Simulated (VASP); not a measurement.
# CuSn (Cmcm) in VASP: notebook, part 2 of 2

VASP 6.6.1. The steps go on from the part before.

## Step 3: Single point, LDA

This run uses another cell than the first one, of 17.73 Å³/atom.

INCAR

```
PREC     = Accurate       # precision mode
ENCUT    = 520            # plane-wave cutoff, eV
EDIFF    = 1E-6           # SCF threshold, eV
ISMEAR   = -1             # smearing method
SIGMA    = 0.1            # smearing width, eV
LREAL    = F              # projectors in reciprocal space
LASPH    = T              # aspherical terms in the spheres
NELM     = 60             # most SCF steps
ALGO     = Normal         # electronic algorithm
ISIF     = 2              # what is computed and relaxed
LWAVE    = F              # write WAVECAR
LCHARG   = F              # write CHGCAR
NBANDS   = 33             # bands
ISYM     = 0
```

KPOINTS

```
Automatic mesh
0
Gamma
  4 4 3
  0.5 0.5 0
```

POSCAR

```
CuSn
1.0
    4.1217791607     -0.0431410726      0.0000000000
   -2.0982508452      3.5479949257      0.0000000000
    0.0000000000      0.0000000000      4.8797297834
Cu Sn
2 2
Direct
    0.0000000000      0.0000000000      0.0000000000
    0.0000000000      0.0000000000      0.5000000000
    0.3289548736      0.6710451264      0.2500000000
    0.6710451264      0.3289548736      0.7500000000
```

Potentials or basis: VASP PAW LDA potentials, release 64 (Cu, Sn_d).

The run is started by

```bash
cat potpaw_LDA.64/Cu/POTCAR potpaw_LDA.64/Sn_d/POTCAR > POTCAR
mpirun -np 1 vasp_std > vasp.out
```

It took 26 s on 1 thread of Intel Xeon 6975P-C (Granite Rapids), shared host; peak memory 0.18 GiB.

Results (log left out):

```
Free energy            : -18.6498 eV
Pressure               : 0.3 GPa
Band gap on the k mesh : zero (bands 25 and 26 overlap by 2.51 eV)
```

Levels at points of the mesh, in eV from the Fermi level:
```csv
k point,band 21,band 22,band 23,band 24,band 25,band 26,band 27,band 28,band 29,band 30
"(0.12, 0.12, 0.00)",-3.06,-3.05,-1.98,-1.47,-1.46,1.95,2.66,4.02,5.19,5.41
```

Caveat: the k points lie up to 0.45 Å⁻¹ apart, too coarse for converged energies and pressures of a metal; spin-orbit coupling is left out, which moves the levels of the heavy elements.

## Step 4: Single point, BLYP+D3(BJ)

This run uses another cell than the first one, of 18.58 Å³/atom.

INCAR

```
SYSTEM = CuSn
PREC = Accurate
ENCUT = 520
EDIFF = 1E-6
ISMEAR = -1
SIGMA = 0.1
LREAL = .False.
LASPH = .True.
NELM = 60
ALGO = Normal
ISIF = 2
LWAVE = .False.
LCHARG = .False.
GGA = B5
ALDAX = 1.0
AGGAX = 1.0
AGGAC = 1.0
ALDAC = 0.0
IVDW = 12
VDW_S6 = 1.0
VDW_S8 = 2.6996
VDW_A1 = 0.4298
VDW_A2 = 4.2359
ISYM = 0
NBANDS = 33
```

KPOINTS is that of step 3.

POSCAR

```
CuSn
1.0
    4.1729704252     -0.0373926526      0.0000000000
   -2.1188681996      3.5952020712      0.0000000000
    0.0000000000      0.0000000000      4.9800268390
Cu Sn
2 2
Direct
    0.0000000000      0.0000000000      0.0000000000
    0.0000000000      0.0000000000      0.5000000000
    0.3296185837      0.6703814163      0.2500000000
    0.6703814163      0.3296185837      0.7500000000
```

Potentials or basis: VASP PAW PBE potentials, release 64 (Cu, Sn_d).

The run is started by

```bash
cat potpaw_PBE.64/Cu/POTCAR potpaw_PBE.64/Sn_d/POTCAR > POTCAR
mpirun -np 1 vasp_std > vasp.out
```

OUTCAR:

```text
SYSTEM = CuSn
   PREC = Accurate
   ENCUT = 520
   EDIFF = 1E-6
   ISMEAR = -1
   LREAL = .False.
   LASPH = .True.
   NELM = 60
   ISIF = 2
   GGA = B5
   IVDW = 12
   ISYM = 0
 IVDW          = 12

 ion  position               nearest neighbor table
   1  0.000  0.000  0.000-   2 2.49   2 2.49   4 2.70   3 2.70   3 2.70   4 2.70   4 2.70   3 2.70

   2  0.000  0.000  0.500-   1 2.49   1 2.49   4 2.70   3 2.70   3 2.70   4 2.70   4 2.70   3 2.70

   3  0.330  0.670  0.250-   1 2.70   2 2.70   1 2.70   2 2.70   1 2.70   2 2.70   4 3.43   4 3.43
                             4 3.43   4 3.43   4 3.51   4 3.51
   4  0.670  0.330  0.750-   1 2.70   2 2.70   1 2.70   2 2.70   1 2.70   2 2.70   3 3.43   3 3.43
                             3 3.43   3 3.43   3 3.51   3 3.51

IMPORTANT INFORMATION: All symmetrisations will be switched off!
NOSYMM: (Re-)initialisation of all symmetry stuff for point group C_1.

----------------------------------------------------------------------------------------

                                     Primitive cell

  volume of cell :      74.3191

  direct lattice vectors                    reciprocal lattice vectors
[... 140 lines left out ...]
 cond. band min:       9.1070730473   @ k =   0.1250   0.3750  -0.3333
 fundamental gap:      0.1095698029
 Fermi energy:         9.1033420733

 k-point     1 :       0.1250    0.1250    0.0000
  band No.  band energies     occupation
      1     -12.5141      2.00000
      2     -12.5088      2.00000
      3     -12.4768      2.00000
      4     -12.4521      2.00000
      5     -12.4201      2.00000
      6     -12.4124      2.00000
[... 853 lines left out ...]
     32      17.9809      0.00000
     33      18.6705      0.00000

------------------------ aborting loop because EDIFF is reached ----------------------------------------

 Edisp (eV)   -4.30720

 E8    (eV) :    -3.2403

  FORCE on cell =-STRESS in cart. coord.  units (eV):
  Direction    XX          YY          ZZ          XY          YZ          ZX
  --------------------------------------------------------------------------------------
  -------------------------------------------------------------------------------------
  Total       0.12763     0.12237     0.13665    -0.00457     0.00001    -0.00003
  in kB       2.75141     2.63802     2.94600    -0.09857     0.00025    -0.00058
  external pressure =        2.78 kB  Pullay stress =        0.00 kB

 VOLUME and BASIS-vectors are now :
 -----------------------------------------------------------------------------
  energy-cutoff  :      520.00
  volume of cell :       74.32
      direct lattice vectors                 reciprocal lattice vectors
     4.172970425 -0.037392653  0.000000000     0.240909712  0.141982542  0.000000000
    -2.118868200  3.595202071  0.000000000     0.002505632  0.279625202  0.000000000
     0.000000000  0.000000000  4.980026839     0.000000000  0.000000000  0.200802131

 POSITION                                       TOTAL-FORCE (eV/Angst)
 -----------------------------------------------------------------------------------
      0.00000      0.00000      0.00000        -0.000007     -0.000001      0.000003
      0.00000      0.00000      2.49001         0.000003     -0.000007     -0.000005
     -0.04496      2.39783      1.24501         0.001089     -0.000646     -0.000067
      2.09906      1.15998      3.73502        -0.001085      0.000654      0.000069
 -----------------------------------------------------------------------------------
    total drift:                                0.000022     -0.000000      0.000001

  FREE ENERGIE OF THE ION-ELECTRON SYSTEM (eV)
  ---------------------------------------------------
  free  energy   TOTEN  =       -16.2341549364 eV

  energy  without entropy=      -16.1825532929  energy(sigma->0) =      -16.20835411
```

Wall time 46 s (1 thread of Intel Xeon 6975P-C (Granite Rapids), shared host); peak memory 0.22 GiB.

Results:

| Property | Result |
| --- | --- |
| Free energy | -16.2342 eV |
| Pressure | 0.3 GPa |
| Band gap on the k mesh | zero (bands 25 and 26 overlap by 2.45 eV) |
| Dispersion energy per atom | -1.077 eV |

Caveat: the k points lie up to 0.44 Å⁻¹ apart, too coarse for converged energies and pressures of a metal; the dispersion term is far too large for a dense solid, which distorts pressure and volume; the PAW data sets were made with another functional, which shifts forces and pressure a little; spin-orbit coupling is left out, which moves the levels of the heavy elements.

## Step 5: The runs side by side

| level | potentials or basis | cell | gap on the mesh (eV) | pressure (GPa) |
| --- | --- | --- | --- | --- |
| PBEsol+D3(BJ) | VASP PAW PBE potentials, release 64 (Cu, Sn_d) | a = 4.114, b = 4.114, c = 4.864 Å, angles 90.0, 90.0, 121.5°, 4 atoms, atomic positions A | none | 0.2 |
| LDA | VASP PAW LDA potentials, release 64 (Cu, Sn_d) | a = 4.122, b = 4.122, c = 4.880 Å, angles 90.0, 90.0, 121.2°, 4 atoms, atomic positions B | none | 0.3 |
| BLYP+D3(BJ) | VASP PAW PBE potentials, release 64 (Cu, Sn_d) | a = 4.173, b = 4.173, c = 4.980 Å, angles 90.0, 90.0, 121.0°, 4 atoms, atomic positions C | none | 0.3 |

Alike in all rows: task single point; no spin polarisation; k mesh 4 × 4 × 3, shifted; cutoff (eV) 520; smearing fermi-dirac 0.1 eV.

Caveats: all runs use coarse meshes; spin-orbit coupling is left out, which moves the levels of the heavy elements; the PAW data sets were made with another functional, which shifts forces and pressure a little (at least some runs); the dispersion term is far too large for a dense solid, which distorts pressure and volume (at least some runs).

Total energies depend on the potentials used, so only differences within one code and one set of settings carry meaning.

The gap in the log of VASP goes by the Fermi energy; the results here count the filled bands.